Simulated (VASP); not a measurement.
# Si3N4 (Nierite): NMR shieldings

Wanted: the shieldings and field gradients at the nuclei of Si3N4 (Nierite). The cell has space group P31c. The start is a cell from a database of measured crystal structures.

Main program and level: VASP 6.6.1; LDA; plane waves and PAW (Si, N), in the first sound run; inputs show where later runs differ.

### 1. Set-up

It takes space group P31c (No. 159, trigonal). Conventional cell: a = 7.765 Å, b = 7.765 Å, c = 5.628 Å, α = 90.00°, β = 90.00°, γ = 120.00°. Nearest to Si lie 4 N at 1.71 to 1.93 Å. Nearest to Si lie 4 N at 1.64 to 1.82 Å. Nearest to N lie 3 Si at 1.71 to 1.93 Å. Nearest to N lie 3 Si at 1.64 to 1.82 Å. N has 3 Si at 1.74 Å nearest. Nearest to N lie 3 Si at 1.72 Å. Farther neighbours and most contacts between anions are not listed.

### 2. Ground state

A ground-state run shows first whether the cell has a gap, which the response steps need; its size sets how fine their mesh has to be.

INCAR

```
SYSTEM = Si3N4
PREC = Accurate
ENCUT = 520
EDIFF = 1E-07
NELM = 100
ISMEAR = 0
SIGMA = 0.01
LREAL = Auto
ALGO = Fast
GGA = CA
LORBIT = 11
LWAVE = .FALSE.
LCHARG = .FALSE.
NCORE = 8
```

POSCAR

```
Si3N4
1.0
    7.7650000000      0.0000000000      0.0000000000
   -3.8825000000      6.7246872604      0.0000000000
    0.0000000000      0.0000000000      5.6275000000
Si N
12 16
Direct
    0.8342000000      0.0862000000      0.4832000000
    0.9138000000      0.7480000000      0.4832000000
    0.2520000000      0.1658000000      0.4832000000
    0.0862000000      0.8342000000      0.9832000000
    0.7480000000      0.9138000000      0.9832000000
    0.1658000000      0.2520000000      0.9832000000
    0.4894000000      0.5709000000      0.6904000000
    0.4291000000      0.9185000000      0.6904000000
    0.0815000000      0.5106000000      0.6904000000
    0.5709000000      0.4894000000      0.1904000000
    0.9185000000      0.4291000000      0.1904000000
    0.5106000000      0.0815000000      0.1904000000
    0.6908000000      0.0454000000      0.7300000000
    0.9546000000      0.6454000000      0.7300000000
    0.3546000000      0.3092000000      0.7300000000
    0.0454000000      0.6908000000      0.2300000000
    0.6454000000      0.9546000000      0.2300000000
    0.3092000000      0.3546000000      0.2300000000
    0.6512000000      0.6129000000      0.4780000000
    0.3871000000      0.0383000000      0.4780000000
    0.9617000000      0.3488000000      0.4780000000
    0.6129000000      0.6512000000      0.9780000000
    0.0383000000      0.3871000000      0.9780000000
    0.3488000000      0.9617000000      0.9780000000
    0.6666666667      0.3333333333      0.1340000000
    0.3333333333      0.6666666667      0.6340000000
    0.0000000000      0.0000000000      0.4710000000
    0.0000000000      0.0000000000      0.9710000000
```

KPOINTS

```
Automatic mesh
0
Gamma
3 3 4
0 0 0
```

The projector-augmented-wave data sets are Si and N (PBE family, release 64).

Run with:

```bash
> mpirun -np 8 vasp_std
```

What it wrote:

```text
[banner, memory and clock lines left out]
running    8 mpi-ranks, on    1 nodes
 distrk:  each k-point on    8 cores,    1 groups
 distr:  one band on    8 cores,    1 groups

 POSCAR found type information on POSCAR SiN
 POSCAR found :  2 types and      28 ions
|                                                                             |
|           W    W    AA    RRRRR   N    N  II  N    N   GGGG   !!!           |
|           W    W   A  A   R    R  NN   N  II  NN   N  G    G  !!!           |
|           W    W  A    A  R    R  N N  N  II  N N  N  G       !!!           |
|           W WW W  AAAAAA  RRRRR   N  N N  II  N  N N  G  GGG   !            |
|           WW  WW  A    A  R   R   N   NN  II  N   NN  G    G                |
|           W    W  A    A  R    R  N    N  II  N    N   GGGG   !!!           |
|                                                                             |
|     For optimal performance we recommend to set                             |
|       NCORE = 2 up to number-of-cores-per-socket                            |
|     NCORE specifies how many cores store one orbital (NPAR=cpu/NCORE).      |
|     This setting can greatly improve the performance of VASP for DFT.       |
|     The default, NCORE=1 might be grossly inefficient on modern             |
|     multi-core architectures or massively parallel machines. Do your        |
|     Unfortunately you need to use the default for GW and RPA                |
|     calculations (for HF NCORE is supported but not extensively tested      |
|     yet).                                                                   |
|                                                                             |

|                                                                             |
|               ----> ADVICE to this user running VASP <----                  |
|                                                                             |
|     You enforced a specific xc type in the INCAR file but a different       |
|     [... a line on the potential file left out ...]
|     I HOPE YOU KNOW WHAT YOU ARE DOING!                                     |
|                                                                             |

 LDA part: xc-table for (Slater(with rela. corr.)+CA(PZ))
 , standard interpolation
 POSCAR, INCAR and KPOINTS ok, starting setup
 FFT: planning ... GRIDC
 FFT: planning ... GRID_SOFT
 FFT: planning ... GRID
 WAVECAR not read
 entering main loop
       N       E                     dE             d eps       ncg     rms          rms(c)
DAV:   1     0.588157045300E+03    0.58816E+03   -0.63537E+04  1580   0.150E+03
DAV:   2    -0.225306495385E+03   -0.81346E+03   -0.78792E+03  1986   0.304E+02
DAV:   3    -0.277327717214E+03   -0.52021E+02   -0.51663E+02  1880   0.832E+01
DAV:   4    -0.278539101813E+03   -0.12114E+01   -0.12076E+01  2000   0.128E+01
DAV:   5    -0.278563295529E+03   -0.24194E-01   -0.24161E-01  1856   0.185E+00    0.379E+01
RMM:   6    -0.245394613544E+03    0.33169E+02   -0.11639E+02  1638   0.315E+01    0.169E+01
RMM:   7    -0.246590392679E+03   -0.11958E+01   -0.31427E+01  1830   0.184E+01    0.841E+00
RMM:   8    -0.246107372450E+03    0.48302E+00   -0.23776E+00  1783   0.629E+00    0.287E+00
RMM:   9    -0.246124270883E+03   -0.16898E-01   -0.57102E-01  1882   0.277E+00    0.118E+00
RMM:  10    -0.246100465860E+03    0.23805E-01   -0.37186E-01  1965   0.192E+00    0.407E-01
RMM:  11    -0.246105745748E+03   -0.52799E-02   -0.64352E-02  2057   0.748E-01    0.438E-01
RMM:  12    -0.246106300974E+03   -0.55523E-03   -0.50426E-02  1868   0.666E-01    0.288E-01
RMM:  13    -0.246103260290E+03    0.30407E-02   -0.75844E-03  1876   0.405E-01    0.989E-02
RMM:  14    -0.246103239263E+03    0.21027E-04   -0.26636E-03  1883   0.148E-01    0.282E-02
RMM:  15    -0.246103291984E+03   -0.52721E-04   -0.53318E-04  2036   0.735E-02    0.327E-02
RMM:  16    -0.246103275137E+03    0.16846E-04   -0.67242E-05  1886   0.321E-02    0.123E-02
RMM:  17    -0.246103274659E+03    0.47799E-06   -0.17341E-05  1924   0.147E-02    0.578E-03
RMM:  18    -0.246103275981E+03   -0.13221E-05   -0.50447E-06  2050   0.703E-03    0.895E-03
RMM:  19    -0.246103274720E+03    0.12619E-05   -0.27862E-06  1879   0.542E-03    0.304E-03
RMM:  20    -0.246103274628E+03    0.91972E-07   -0.14358E-06  1869   0.353E-03    0.260E-03
RMM:  21    -0.246103274646E+03   -0.18024E-07   -0.16140E-07  1257   0.149E-03
   1 F= -.24610327E+03 E0= -.24610327E+03  d E =-.342866E-27
```

The job ended after 63 s (8 MPI ranks of Intel Xeon Platinum 8259CL at 2.50GHz (Skylake/Cascade Lake), shared host; peak memory 1.1 GiB; 8.2 min of CPU time).

The logs omit lines about the potential files and the build; timing stands in the text.

Parts of OUTCAR (step 2):

```text
ion  position               nearest neighbor table
   1  0.834  0.086  0.483-  13 1.71  27 1.72  21 1.77  17 1.93  11 2.91   8 2.98   3 2.98   2 2.98
                            12 2.99   5 3.04   5 3.04   9 3.09
   2  0.914  0.748  0.483-  14 1.71  27 1.72  19 1.77  16 1.93  10 2.91   9 2.98   1 2.98   3 2.98
                            11 2.99   4 3.04   4 3.04   7 3.09
   3  0.252  0.166  0.483-  15 1.71  27 1.72  20 1.77  18 1.93  12 2.91   7 2.98   1 2.98   2 2.98
                            10 2.99   6 3.04   6 3.04   8 3.09
   4  0.086  0.834  0.983-  16 1.71  28 1.72  24 1.77  14 1.93   8 2.91  11 2.98   5 2.98   6 2.98
                             9 2.99   2 3.04   2 3.04  12 3.09
   5  0.748  0.914  0.983-  17 1.71  28 1.72  22 1.77  13 1.93   7 2.91  12 2.98   4 2.98   6 2.98
                             8 2.99   1 3.04   1 3.04  10 3.09
   6  0.166  0.252  0.983-  18 1.71  28 1.72  23 1.77  15 1.93   9 2.91  10 2.98   5 2.98   4 2.98
                             7 2.99   3 3.04   3 3.04  11 3.09
   7  0.489  0.571  0.690-  19 1.64  26 1.74  15 1.77  22 1.82   5 2.91   9 2.96   8 2.96   3 2.98
                             6 2.99  10 3.02  10 3.02   2 3.09
   8  0.429  0.919  0.690-  20 1.64  26 1.74  13 1.77  24 1.82   4 2.91   7 2.96   9 2.96   1 2.98
                             5 2.99  12 3.02  12 3.02   3 3.09
   9  0.081  0.511  0.690-  21 1.64  26 1.74  14 1.77  23 1.82   6 2.91   7 2.96   8 2.96   2 2.98
                             4 2.99  11 3.02  11 3.02   1 3.09
  10  0.571  0.489  0.190-  22 1.64  25 1.74  18 1.77  19 1.82   2 2.91  11 2.96  12 2.96   6 2.98
                             3 2.99   7 3.02   7 3.02   5 3.09
  11  0.919  0.429  0.190-  23 1.64  25 1.74  16 1.77  21 1.82   1 2.91  10 2.96  12 2.96   4 2.98
                             2 2.99   9 3.02   9 3.02   6 3.09
  12  0.511  0.081  0.190-  24 1.64  25 1.74  17 1.77  20 1.82   3 2.91  11 2.96  10 2.96   5 2.98
                             1 2.99   8 3.02   8 3.02   4 3.09
  13  0.691  0.045  0.730-   1 1.71   8 1.77   5 1.93
  14  0.955  0.645  0.730-   2 1.71   9 1.77   4 1.93
  15  0.355  0.309  0.730-   3 1.71   7 1.77   6 1.93
  16  0.045  0.691  0.230-   4 1.71  11 1.77   2 1.93
  17  0.645  0.955  0.230-   5 1.71  12 1.77   1 1.93
  18  0.309  0.355  0.230-   6 1.71  10 1.77   3 1.93
  19  0.651  0.613  0.478-   7 1.64   2 1.77  10 1.82
  20  0.387  0.038  0.478-   8 1.64   3 1.77  12 1.82
  21  0.962  0.349  0.478-   9 1.64   1 1.77  11 1.82
  22  0.613  0.651  0.978-  10 1.64   5 1.77   7 1.82
  23  0.038  0.387  0.978-  11 1.64   6 1.77   9 1.82
  24  0.349  0.962  0.978-  12 1.64   4 1.77   8 1.82
  25  0.667  0.333  0.134-  11 1.74  12 1.74  10 1.74
  26  0.333  0.667  0.634-   8 1.74   9 1.74   7 1.74
  27  0.000  0.000  0.471-   1 1.72   3 1.72   2 1.72
  28  0.000  0.000  0.971-   5 1.72   4 1.72   6 1.72

  LATTYP: Found a hexagonal cell.
 ALAT       =     7.7650000000
 C/A-ratio  =     0.7247263361

 Subroutine GETGRP returns: Found  6 space group operations
 (whereof  3 operations were pure point group operations)

The static configuration has the point symmetry C_3 .
 The point group associated with its full space group is C_3v.

 Found     10 irreducible k-points:

   k-points           NKPTS =     10   k-points in BZ     NKDIM =     10   number of bands    NBANDS=     79

   dimension x,y,z NGX =    60 NGY =   60 NGZ =   42
   dimension x,y,z NGXF=   120 NGYF=  120 NGZF=   84

   ENCUT  =  520.0 eV  38.22 Ry    6.18 a.u.  14.44 14.44 10.46*2*pi/ulx,y,z

   NELECT =     128.0000    total number of electrons

 k-points in reciprocal lattice and weights: Automatic mesh
   0.00000000  0.00000000  0.00000000       0.028
   0.33333333  0.00000000  0.00000000       0.167
   0.33333333  0.33333333  0.00000000       0.056
   0.00000000  0.00000000  0.25000000       0.056
   0.33333333  0.00000000  0.25000000       0.333
   0.33333333  0.33333333  0.25000000       0.056
  -0.33333333 -0.33333333  0.25000000       0.056
   0.00000000  0.00000000  0.50000000       0.028
   0.33333333  0.00000000  0.50000000       0.167
   0.33333333  0.33333333  0.50000000       0.056

 average (electrostatic) potential at core
       1 -82.3129       2 -82.3129       3 -82.3129       4 -82.3129       5 -82.3129
       6 -82.3129       7 -81.9679       8 -81.9679       9 -81.9679      10 -81.9679
      11 -81.9679      12 -81.9679      13 -60.8552      14 -60.8552      15 -60.8552
      16 -60.8552      17 -60.8552      18 -60.8552      19 -60.8223      20 -60.8223
      21 -60.8223      22 -60.8223      23 -60.8223      24 -60.8223      25 -60.9219
      26 -60.9219      27 -61.5219      28 -61.5219

 E-fermi :   6.1149

 k-point     1 :       0.0000    0.0000    0.0000
  band No.  band energies     occupation
    ...
     60       5.6043      2.00000
     61       5.6203      2.00000
     62       5.6203      2.00000
     63       5.9411      2.00000
     64       6.0411      2.00000
     65      10.0534      0.00000
     66      10.0534      0.00000
     67      10.5046      0.00000
     68      10.8825      0.00000
     69      10.8825      0.00000
    ...

 k-point     2 :       0.3333    0.0000    0.0000
  band No.  band energies     occupation
    ...
     60       5.5317      2.00000
     61       5.5867      2.00000
     62       5.6762      2.00000
     63       5.7668      2.00000
     64       5.8399      2.00000
     65      10.2181      0.00000
     66      10.4070      0.00000
     67      10.9235      0.00000
     68      11.0387      0.00000
     69      11.1366      0.00000
    ...

 k-point     3 :       0.3333    0.3333    0.0000
  band No.  band energies     occupation
    ...
     60       5.4480      2.00000
     61       5.4480      2.00000
     62       5.6418      2.00000
     63       5.6418      2.00000
     64       5.7698      2.00000
     65      10.4850      0.00000
     66      10.4850      0.00000
     67      10.9804      0.00000
     68      11.3258      0.00000
     69      11.3258      0.00000
    ...

  Total      -11.2775470    -11.2775470     -6.1181351      0.0000000      0.0000000     -0.0000000
  in kB      -61.4888222    -61.4888222    -33.3580448      0.0000000      0.0000000     -0.0000000
  external PRESSURE =     -52.1118964 kB  Pullay stress =       0.0000000 kB

  energy-cutoff  :      520.00
  volume of cell :      293.85
      direct lattice vectors                 reciprocal lattice vectors
     7.765000000  0.000000000  0.000000000     0.128783001  0.074352900  0.000000000
    -3.882500000  6.724687260  0.000000000     0.000000000  0.148705800  0.000000000
     0.000000000  0.000000000  5.627500000     0.000000000  0.000000000  0.177698801

 POSITION                                       TOTAL-FORCE (eV/Angst)
 -----------------------------------------------------------------------------------
      6.14289      0.57967      2.71921        -1.732376      0.107923     -0.988158
      4.19155      5.03007      2.71921         0.772724     -1.554243     -0.988158
      1.31306      1.11495      2.71921         0.959652      1.446320     -0.988158
     -2.56944      5.60973      5.53296         0.959652     -1.446320     -0.988158
      2.26039      6.14502      5.53296        -1.732376     -0.107923     -0.988158
      0.30905      1.69462      5.53296         0.772724      1.554243     -0.988158
      1.58367      3.83912      3.88523        -0.015496     -1.349867      2.129409
     -0.23411      6.17663      3.88523         1.176767      0.661514      2.129409
     -1.34956      3.43363      3.88523        -1.161271      0.688354      2.129409
      2.53294      3.29106      1.07148        -1.161271     -0.688354      2.129409
      5.46617      2.88556      1.07148        -0.015496      1.349867      2.129409
      3.64839      0.54806      1.07148         1.176767     -0.661514      2.129409
      5.18780      0.30530      4.10807         1.239056     -3.751648      2.021354
      4.90670      4.34011      4.10807         2.629494      2.948878      2.021354
      1.55300      2.07927      4.10807        -3.868551      0.802770      2.021354
     -2.32950      4.64541      1.29432        -3.868551     -0.802770      2.021354
      1.30530      6.41939      1.29432         1.239056      3.751648      2.021354
      1.02420      2.38457      1.29432         2.629494     -2.948878      2.021354
      2.67698      4.12156      2.68995         2.339318      0.728519     -3.634655
      2.85713      0.25756      2.68995        -1.800575      1.661649     -3.634655
      6.11338      2.34557      2.68995        -0.538743     -2.390168     -3.634655
      2.23088      4.37912      5.50370        -0.538743      2.390168     -3.634655
     -1.20552      2.60313      5.50370         2.339318     -0.728519     -3.634655
     -1.02537      6.46713      5.50370        -1.800575     -1.661649     -3.634655
      3.88250      2.24156      0.75409        -0.000000      0.000000      1.051383
     -0.00000      4.48312      3.56784        -0.000000      0.000000      1.051383
      0.00000      0.00000      2.65055        -0.000000      0.000000      0.364765
      0.00000      0.00000      5.46430        -0.000000      0.000000      0.364765
 -----------------------------------------------------------------------------------
    total drift:                               -0.000002     -0.000004      0.011117

  FREE ENERGIE OF THE ION-ELECTRON SYSTEM (eV)
  ---------------------------------------------------
  free  energy   TOTEN  =      -246.1032746456 eV

  energy  without entropy=     -246.1032746456  energy(sigma->0) =     -246.10327465

 total charge
# of ion       s       p       d       tot
------------------------------------------
    1        0.676   0.941   0.000   1.617
    2        0.676   0.941   0.000   1.617
    3        0.676   0.941   0.000   1.617
    4        0.676   0.941   0.000   1.617
    5        0.676   0.941   0.000   1.617
    6        0.676   0.941   0.000   1.617
    7        0.678   0.973   0.000   1.651
    8        0.678   0.973   0.000   1.651
    9        0.678   0.973   0.000   1.651
   10        0.678   0.973   0.000   1.651
   11        0.678   0.973   0.000   1.651
   12        0.678   0.973   0.000   1.651
   13        1.229   2.601   0.000   3.829
   14        1.229   2.601   0.000   3.829
   15        1.229   2.601   0.000   3.829
   16        1.229   2.601   0.000   3.829
   17        1.229   2.601   0.000   3.829
   18        1.229   2.601   0.000   3.829
   19        1.208   2.712   0.000   3.921
   20        1.208   2.712   0.000   3.921
   21        1.208   2.712   0.000   3.921
   22        1.208   2.712   0.000   3.921
   23        1.208   2.712   0.000   3.921
   24        1.208   2.712   0.000   3.921
   25        1.215   2.692   0.000   3.907
   26        1.215   2.692   0.000   3.907
   27        1.212   2.730   0.000   3.942
   28        1.212   2.730   0.000   3.942
--------------------------------------------------
tot         27.602  54.205   0.000  81.807

[... 3 further parts left out ...]
```

The gap is read on the k-mesh alone, so it is an upper bound where the band edges lie off the mesh. The PAW data sets were made with PBE, though LDA sets exist; this is a small mismatch.

This step gave:

| Item | Value |
| --- | --- |
| free energy (TOTEN) | -246.1033 eV |
| Fermi energy | 6.115 eV |
| pressure | -5.211 GPa |
| gap on the k-mesh | 4.012 eV |
| least direct gap on the k-mesh | 4.012 eV |

The cell has a gap of 4.01 eV on this mesh and a pressure of -5.2 GPa, which holds the misfit of the given cell and coordinates with this functional, and any error of cutoff, mesh and data sets. Forces of up to 4.4 eV/Å remain in these settings, which points to faulty coordinates in the entry.

(Continued in part 2 of 3.)

[Lines on the potential files, build, host, timing and source positions are cut from VASP's logs without a mark.]

[Logs are printed without paths, hosts, clocks, repeated set-up lines and the standing remarks that a program may print on its own settings, such as how far it seeks lower states.]

[Hosts, paths, dates, database ids (printed as entryN), source tags and the programs' standing remarks are cut or masked in the printed files.]
